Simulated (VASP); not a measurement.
# LuSb (Fm-3m) in VASP: notebook

LuSb is run at these levels: PBEsol; tasks: relaxation of cell and atoms, single point.

All numbers are computed with VASP 6.6.1; they aren't measurements. Logs are shortened: lines on timing, memory, paths and dates and some standing lists are left out, and cuts for length are marked.

## Step 1: The cell of the first run

Symmetry: Fm-3m, No. 225, cubic system. Conventional cell: a = 5.996 Å, b = 5.996 Å, c = 5.996 Å, α = 90.00°, β = 90.00°, γ = 90.00°. Lu (site symmetry m-3m) has 6 Sb at 3.00 Å within 3.9 Å. Sb (site symmetry m-3m) has 6 Lu at 3.00 Å within 3.9 Å.

## Step 2: Relaxation of cell and atoms, PBEsol, target pressure 2 GPa, at which the enthalpy is minimised

INCAR

```
ALGO     = Normal         # electronic algorithm
EDIFF    = 1E-6           # SCF threshold, eV
EDIFFG   = -0.002         # ionic threshold
ENCUT    = 600            # plane-wave cutoff, eV
GGA      = PS             # functional
IBRION   = 2              # ionic algorithm
ISIF     = 3              # what is computed and relaxed
ISMEAR   = -1             # smearing method
LASPH    = True           # aspherical terms in the spheres
LCHARG   = False          # write CHGCAR
LREAL    = False          # projectors in reciprocal space
LWAVE    = False          # write WAVECAR
NELM     = 80             # most SCF steps
NSW      = 100            # ionic steps
PREC     = Accurate       # precision mode
PSTRESS  = 20.0         
SIGMA    = 0.1            # smearing width, eV
```

KPOINTS

```
k-points
0
Gamma
  14 14 14
```

POSCAR

```
LuSb
1.0
    0.0000000000      2.9981381698      2.9981381698
    2.9981381698      0.0000000000      2.9981381698
    2.9981381698      2.9981381698      0.0000000000
Lu Sb
1 1
Direct
    0.0000000000      0.0000000000      0.0000000000
    0.5000000000      0.5000000000      0.5000000000
```

Potentials or basis: VASP PAW PBE potentials, release 64 (Lu, Sb).

Launch:

```console
cat potpaw_PBE.64/Lu/POTCAR potpaw_PBE.64/Sb/POTCAR > POTCAR
mpirun -np 1 vasp_std > vasp.out
```

OUTCAR:

```text
EDIFF = 1E-6
   EDIFFG = -0.002
   ENCUT = 600
   GGA = PS
   IBRION = 2
   ISIF = 3
   ISMEAR = -1
   LASPH = True
   LREAL = False
   NELM = 80
   NSW = 100
   PREC = Accurate
   PSTRESS = 20.0

 ion  position               nearest neighbor table
   1  0.000  0.000  0.000-   2 3.00   2 3.00   2 3.00   2 3.00   2 3.00   2 3.00
   2  0.500  0.500  0.500-   1 3.00   1 3.00   1 3.00   1 3.00   1 3.00   1 3.00

  LATTYP: Found a face centered cubic cell.
 ALAT       =     5.9962763396

  Lattice vectors:

 A1 = (   0.0000000000,   2.9981381698,   2.9981381698)
 A2 = (   2.9981381698,   0.0000000000,   2.9981381698)
 A3 = (   2.9981381698,   2.9981381698,   0.0000000000)

Analysis of symmetry for initial positions (statically):
=====================================================================
 Subroutine PRICEL returns:
 Original cell was already a primitive cell.

 Routine SETGRP: Setting up the symmetry group for a
 face centered cubic supercell.

 Subroutine GETGRP returns: Found 48 space group operations
 (whereof 48 operations were pure point group operations)
 out of a pool of 48 trial point group operations.

The static configuration has the point symmetry O_h .

Analysis of symmetry for dynamics (positions and initial velocities):
=====================================================================
 Subroutine PRICEL returns:
 Original cell was already a primitive cell.

 Routine SETGRP: Setting up the symmetry group for a
 face centered cubic supercell.

 Subroutine GETGRP returns: Found 48 space group operations
 (whereof 48 operations were pure point group operations)
 out of a pool of 48 trial point group operations.

The dynamic configuration has the point symmetry O_h .

 Subroutine INISYM returns: Found 48 space group operations
 (whereof 48 operations are pure point group operations),
 and found     1 'primitive' translations

----------------------------------------------------------------------------------------

                                     Primitive cell

  volume of cell :      53.8995

  direct lattice vectors                    reciprocal lattice vectors
     0.000000000  2.998138170  2.998138170    -0.166770166  0.166770166  0.166770166
     2.998138170  0.000000000  2.998138170     0.166770166 -0.166770166  0.166770166
     2.998138170  2.998138170  0.000000000     0.166770166  0.166770166 -0.166770166

  length of vectors
     4.240007662  4.240007662  4.240007662     0.288854401  0.288854401  0.288854401

  position of ions in fractional coordinates (direct lattice)
     0.000000000  0.000000000  0.000000000
     0.500000000  0.500000000  0.500000000

  ion indices of the primitive-cell ions
   primitive index   ion index
                 1           1
                 2           2

----------------------------------------------------------------------------------------

 KPOINTS: k-points

Automatic generation of k-mesh.
 Grid dimensions read from file:
 generate k-points for:   14   14   14

 Generating k-lattice:

  Cartesian coordinates                     Fractional coordinates (reciprocal lattice)
    -0.011912155  0.011912155  0.011912155     0.071428571  0.000000000  0.000000000
     0.011912155 -0.011912155  0.011912155     0.000000000  0.071428571  0.000000000
     0.011912155  0.011912155 -0.011912155     0.000000000  0.000000000  0.071428571

  Length of vectors
     0.020632457  0.020632457  0.020632457

  Shift w.r.t. Gamma in fractional coordinates (k-lattice)
     0.000000000  0.000000000  0.000000000

 Subroutine IBZKPT returns following result:
 ===========================================

 Found    104 irreducible k-points:

 Following reciprocal coordinates:
            Coordinates               Weight
  0.000000  0.000000  0.000000      1.000000
  0.071429  0.000000  0.000000      8.000000
  0.142857  0.000000  0.000000      8.000000
  0.214286  0.000000  0.000000      8.000000
  0.285714  0.000000  0.000000      8.000000
  0.357143  0.000000  0.000000      8.000000
[... 16 lines left out ...]
  0.214286  0.142857  0.000000     24.000000
  0.285714  0.142857  0.000000     24.000000
 [... further k-points ...]
   k-points           NKPTS =    104   k-points in BZ     NKDIM =    104   number of bands    NBANDS=     19
   number of dos      NEDOS =    301   number of ions     NIONS =      2
   total plane-waves  NPLWV =  46656
   dimension x,y,z NGX =    36 NGY =   36 NGZ =   36
   dimension x,y,z NGXF=    72 NGYF=   72 NGZF=   72
   ions per type =               1   1
   NGX,Y,Z   is equivalent  to a cutoff of  14.12, 14.12, 14.12 a.u.
   NGXF,Y,Z  is equivalent  to a cutoff of  28.23, 28.23, 28.23 a.u.
 SYSTEM =  unknown system
   PREC   = accura    normal or accurate (medium, high low for compatibility)
   ISTART =      0    job   : 0-new  1-cont  2-samecut
   ICHARG =      2    charge: 1-file 2-atom 10-const
   ISPIN  =      1    spin polarized calculation?
   LNONCOLLINEAR =      F non collinear calculations
   LSORBIT =      F    spin-orbit coupling
   LASPH  =      T    aspherical Exc in radial PAW
   ENCUT  =  600.0 eV  44.10 Ry    6.64 a.u.   8.47  8.47  8.47*2*pi/ulx,y,z
   NELM   =     80;   NELMIN=  2; NELMDL= -5     # of ELM steps
   EDIFF  = 0.1E-05   stopping-criterion for ELM
   LREAL  =      F    real-space projection
   EDIFFG = -.2E-02   stopping-criterion for IOM
   NSW    =    100    number of steps for IOM
   IBRION =      2    ionic relax: 0-MD 1-quasi-New 2-CG
   NFREE  =      1    steps in history (QN), initial steepest desc. (CG)
   ISIF   =      3    stress and relaxation
   ISYM   =      2    0-nonsym 1-usesym 2-fastsym
   POTIM  = 0.5000    time-step for ionic-motion
   TEBEG  =    0.0;   TEEND  =   0.0 temperature during run
   PSTRESS=   20.0 pullay stress
   NELECT =      30.0000    total number of electrons
   NUPDOWN=      -1.0000    fix difference up-down
   EMIN   =  10.00;   EMAX   =-10.00  energy-range for DOS
   EFERMI =   0.00;   METHOD = LEGACY
   ISMEAR =    -1;   SIGMA  =   0.10  broadening in eV -4-tet -1-fermi 0-gaus
   EFERMI_NEDOS =   21; number of points for ismear=-14 and -15
   IALGO  =     38    algorithm
   IMIX   =      4    mixing-type and parameters
     AMIX     =   0.40;   BMIX     =  1.00
     AMIX_MAG =   1.60;   BMIX_MAG =  1.00
  volume/ion in A,a.u.               =      26.95       181.87
  Fermi-wavevector in a.u.,A,eV,Ry     =   1.346647  2.544793 24.673578  1.813457
  Thomas-Fermi vector in A             =   2.474461
   LORBIT       =      0    0 simple, 1 ext, 2 COOP (PROOUT), +10 PAW based schemes
   GGA     = PS    functional components
   LHFCALC =     F    Hartree Fock is set to
   AEXX    =    0.0000 exact exchange contribution
   IVDW    =     0    specifies the selected vdW correction
   LEPSILON=     F    determine dielectric tensor
   LRPA    =     F    only Hartree local field effects (RPA)
 conjugate gradient relaxation of ions
 non-spin polarized calculation
  energy-cutoff  :      600.00
  volume of cell :       53.90
 maximum number of plane-waves:      1823
 NGX is ok and might be reduce to    36
   NGX = 17   NGY = 17   NGZ = 17

--------------------------------------- Ionic step        1  -------------------------------------------

 number of electron      30.0000006 magnetization

 Free energy of the ion-electron system (eV)
  ---------------------------------------------------
  ext. energy  EPLUGINS =         0.00000000
  ---------------------------------------------------
  free energy    TOTEN  =       -11.55505625 eV

  energy without entropy =      -11.54411404  energy(sigma->0) =      -11.54958515

------------------------ aborting loop because EDIFF is reached ----------------------------------------

  FORCE on cell =-STRESS in cart. coord.  units (eV):
  Direction    XX          YY          ZZ          XY          YZ          ZX
  --------------------------------------------------------------------------------------
  -------------------------------------------------------------------------------------
  Total        0.0978960      0.0978960      0.0978960     -0.0000000      0.0000000      0.0000000
  in kB        2.9099838      2.9099838      2.9099838     -0.0000000      0.0000000      0.0000000
  external PRESSURE =     -17.0900162 kB  Pullay stress =      20.0000000 kB
[... 175 lines left out ...]
  enthalpy is  TOTEN    =       -10.8893233832 eV   P V=        0.6571247417

--------------------------------------- Ionic step        6  -------------------------------------------

 number of electron      30.0000005 magnetization

 Free energy of the ion-electron system (eV)
  ---------------------------------------------------
  ext. energy  EPLUGINS =         0.00000000
  ---------------------------------------------------
  free energy    TOTEN  =       -11.54639976 eV

  energy without entropy =      -11.53532624  energy(sigma->0) =      -11.54086300

 E-fermi :   5.2730     XC(G=0): -10.7233

 val. band max:        5.2699541170   @ k =  -0.0714   0.0714   0.0000
 cond. band min:       5.2868799485   @ k =  -0.0714   0.0714   0.0000
 fundamental gap:      0.0169258315
 Fermi energy:         5.2729538566

 k-point     1 :       0.0000    0.0000    0.0000
  band No.  band energies     occupation
      1     -51.0910      2.00000
      2     -21.7529      2.00000
      3     -21.7529      2.00000
      4     -21.7529      2.00000
      5      -5.4037      2.00000
      6       0.1512      2.00000
[... 11 lines left out ...]
     18       6.4470      0.00002
     19       7.2882      0.00000
[... 489 lines left out ...]
      3     -21.7621      2.00000
      4     -21.7592      2.00000
      5      -4.5505      2.00000
      6       0.1504      2.00000
[... 11 lines left out ...]
     18       8.1545      0.00000
     19       9.3808      0.00000

 [... further k-points ...]
[... 5 lines left out ...]
  --------------------------------------------------------------------------------------
  -------------------------------------------------------------------------------------
  Total        0.6603462      0.6603462      0.6603462      0.0000000     -0.0000000      0.0000000
  in kB       20.0995430     20.0995430     20.0995430      0.0000000     -0.0000000      0.0000000
  external PRESSURE =       0.0995430 kB  Pullay stress =      20.0000000 kB
[... 17 lines left out ...]
  FREE ENERGIE OF THE ION-ELECTRON SYSTEM (eV)
  ---------------------------------------------------
  free  energy   TOTEN  =       -11.5463997578 eV

  energy  without entropy=      -11.5353262368  energy(sigma->0) =      -11.54086300

  enthalpy is  TOTEN    =       -10.8893238993 eV   P V=        0.6570758586

 reached required accuracy - stopping structural energy minimisation
```

It took 3.9 min on 1 thread of Intel Xeon 6975P-C (Granite Rapids), shared host; peak memory 0.33 GiB.

Results:

- Free energy: -11.5464 eV
- Relaxed volume: 26.32 Å³/atom
- Relaxed cell: a = 4.207 Å, b = 4.207 Å, c = 4.207 Å, α = 60.00°, β = 60.00°, γ = 60.00°
- Space group after relaxing (to 0.1 Å): Fm-3m (No. 225)
- Energy change on relaxing (the run minimises the enthalpy): +4.3 meV/atom
- Ionic steps: 6
- Pressure after relaxing: 2.0 GPa
- Band gap on the k mesh: zero (bands 15 and 16 overlap by 1.68 eV)

The path:
```
step  energy change (eV)  largest force (eV/Å)  pressure (GPa)  volume (Å³)
   1              0.0000                0.0000            0.29        53.90
   2              0.0244                0.0000            3.46        51.69
   3              0.0091                0.0000            2.10        52.60
   4              0.0083                0.0000            1.93        52.67
   5              0.0086                0.0000            1.92        52.64
   6              0.0087                0.0000            2.01        52.64
```

Final structure:
```
Lu Sb
1.0
     0.00000    2.97456    2.97456
     2.97456    0.00000    2.97456
     2.97456    2.97456    0.00000
Lu Sb
1 1
Direct
  0.00000 0.00000 0.00000
  0.50000 0.50000 0.50000
```

Levels at points of the mesh, in eV from the Fermi level:
| k point | band 13 | band 14 | band 15 | band 16 | band 17 | band 18 |
| --- | --- | --- | --- | --- | --- | --- |
| (0.00, 0.00, 0.00) | 1.02 | 1.02 | 1.02 | 1.17 | 1.17 | 1.17 |
| (0.50, 0.00, 0.00) | -5.05 | -1.93 | -1.93 | 3.29 | 3.39 | 3.39 |
| (0.50, 0.50, 0.00) | -3.44 | -0.84 | -0.84 | -0.66 | 1.91 | 3.04 |

Caveat: the cell is relaxed towards a set pressure, so the run minimises the enthalpy, not the energy; the PAW data sets were made with another functional, which shifts forces and pressure a little; spin-orbit coupling is left out, which moves the levels of the heavy elements.

## Step 3: Relaxation of cell and atoms, PBEsol, target pressure 4 GPa, at which the enthalpy is minimised

INCAR

```
SYSTEM = LuSb
ALGO = Normal ; EDIFF = 1E-7
EDIFFG = -0.002 ; ENCUT = 600
GGA = PS ; IBRION = 2
ISIF = 3 ; ISMEAR = -1
LASPH = .True. ; LCHARG = .False.
LREAL = .False. ; LWAVE = .False.
NELM = 60 ; NSW = 100
PREC = Accurate ; PSTRESS = 40.0
SIGMA = 0.1
```

KPOINTS

```
k-points
0
Gamma
  14 14 14
  0 0 0
```

POSCAR is that of step 2.

Potentials or basis: VASP PAW PBE potentials, release 64 (Lu, Sb).

Launch:

```console
cat potpaw_PBE.64/Lu/POTCAR potpaw_PBE.64/Sb/POTCAR > POTCAR
mpirun -np 1 vasp_std > vasp.out
```

Wall time 5.1 min (1 thread of Intel Xeon 6975P-C (Granite Rapids), shared host); peak memory 0.33 GiB.

It converged, with:

- Free energy: -11.5217 eV
- Relaxed volume: 25.65 Å³/atom
- Relaxed cell: a = 4.171 Å, b = 4.171 Å, c = 4.171 Å, α = 60.00°, β = 60.00°, γ = 60.00°
- Space group after relaxing (to 0.1 Å): Fm-3m (No. 225)
- Energy change on relaxing (the run minimises the enthalpy): +16.7 meV/atom
- Ionic steps: 6
- Pressure after relaxing: 4.0 GPa
- Band gap on the k mesh: zero (bands 15 and 16 overlap by 1.81 eV)

The path:
```
step  energy change (eV)  largest force (eV/Å)  pressure (GPa)  volume (Å³)
   1              0.0000                0.0000            0.29        53.90
   2              0.1103                0.0000            7.75        49.18
   3              0.0331                0.0000            3.98        51.31
   4              0.0344                0.0000            4.06        51.26
   5              0.0329                0.0000            3.98        51.32
   6              0.0334                0.0000            3.99        51.30
```

Final structure:
```yaml
crystal:
  lattice:
    - [0.00000, 2.94911, 2.94911]
    - [2.94911, 0.00000, 2.94911]
    - [2.94911, 2.94911, 0.00000]
  atoms:
    - { symbol: Lu, position: [0.00000, 0.00000, 0.00000] }
    - { symbol: Sb, position: [0.50000, 0.50000, 0.50000] }
```

Levels at points of the mesh, in eV from the Fermi level:
| k point | band 11 | band 12 | band 13 | band 14 | band 15 | band 16 | band 17 | band 18 | band 19 |
| --- | --- | --- | --- | --- | --- | --- | --- | --- | --- |
| (0.00, 0.00, 0.00) | -5.00 | -5.00 | 1.09 | 1.09 | 1.09 | 1.17 | 1.17 | 1.17 | 2.05 |
| (0.50, 0.00, 0.00) | -5.00 | -4.99 | -4.98 | -1.97 | -1.97 | 3.37 | 3.45 | 3.45 | 3.60 |
| (0.50, 0.50, 0.00) | -5.01 | -5.01 | -3.48 | -0.81 | -0.81 | -0.72 | 2.04 | 3.11 | 4.34 |

Caveat: the cell is relaxed towards a set pressure, so the run minimises the enthalpy, not the energy; the PAW data sets were made with another functional, which shifts forces and pressure a little; spin-orbit coupling is left out, which moves the levels of the heavy elements.

## Step 4: Relaxation of cell and atoms, PBEsol, target pressure 7 GPa, at which the enthalpy is minimised

INCAR

```
  PREC = Accurate
  ENCUT = 600
  EDIFF = 1E-7
  ISMEAR = -1
  SIGMA = 0.1
  LREAL = F
  LASPH = T
  NELM = 100
  ALGO = Normal
  ISIF = 3
  LWAVE = F
  LCHARG = F
  GGA = PS
  IBRION = 2
  NSW = 100
  EDIFFG = -0.002
  PSTRESS = 70.0
```

KPOINTS

```
regular mesh
0
Gamma
  14 14 14
```

POSCAR is that of step 3.

Launch:

```console
cat potpaw_PBE.64/Lu/POTCAR potpaw_PBE.64/Sb/POTCAR > POTCAR
mpirun -np 1 vasp_std > vasp.out
```

Wall time 5.5 min (1 thread of Intel Xeon 6975P-C (Granite Rapids), shared host); peak memory 0.33 GiB.

Results (log left out):

```
Free energy                                                : -11.4630 eV
Relaxed volume                                             : 24.79 Å³/atom
Relaxed cell                                               : a = 4.124 Å, b = 4.124 Å, c = 4.124 Å, α = 60.00°, β = 60.00°, γ = 60.00°
Space group after relaxing (to 0.1 Å)                      : Fm-3m (No. 225)
Energy change on relaxing (the run minimises the enthalpy) : +46.0 meV/atom
Ionic steps                                                : 6
Pressure after relaxing                                    : 7.0 GPa
Band gap on the k mesh                                     : zero (bands 15 and 16 overlap by 1.92 eV)
```

Step by step:
| step | energy change (eV) | largest force (eV/Å) | pressure (GPa) | volume (Å³) |
| --- | --- | --- | --- | --- |
| 1 | 0.0000 | 0.0000 | 0.29 | 53.90 |
| 2 | 0.3757 | 0.0000 | 16.17 | 45.57 |
| 3 | 0.0888 | 0.0000 | 6.81 | 49.65 |
| 4 | 0.0929 | 0.0000 | 7.04 | 49.56 |
| 5 | 0.0910 | 0.0000 | 6.97 | 49.60 |
| 6 | 0.0920 | 0.0000 | 6.99 | 49.58 |

Final structure:
```cif
data_structure
_symmetry_space_group_name_H-M 'P 1'
_symmetry_Int_Tables_number 1
_cell_length_a 4.1235
_cell_length_b 4.1235
_cell_length_c 4.1235
_cell_angle_alpha 60.000
_cell_angle_beta 60.000
_cell_angle_gamma 60.000
_cell_volume 49.58
loop_
_atom_site_label
_atom_site_type_symbol
_atom_site_fract_x
_atom_site_fract_y
_atom_site_fract_z
_atom_site_occupancy
Lu1 Lu 0.00000 0.00000 0.00000 1
Sb1 Sb 0.50000 0.50000 0.50000 1
```

Levels at points of the mesh, in eV from the Fermi level:
```
           k point  band 11  band 12  band 13  band 14  band 15  band 16  band 17  band 18  band 19
(0.00, 0.00, 0.00)    -4.91    -4.91     1.15     1.15     1.15     1.20     1.20     1.20     2.09
(0.50, 0.00, 0.00)    -4.92    -4.91    -4.89    -2.03    -2.03     3.48     3.53     3.53     3.70
(0.50, 0.50, 0.00)    -4.92    -4.92    -3.53    -0.81    -0.77    -0.77     2.22     3.20     4.47
```

Caveat: the cell is relaxed towards a set pressure, so the run minimises the enthalpy, not the energy; the PAW data sets were made with another functional, which shifts forces and pressure a little; spin-orbit coupling is left out, which moves the levels of the heavy elements.

[end of part 1 of 2]

The gap in the log of VASP goes by the Fermi energy; the results here count the filled bands.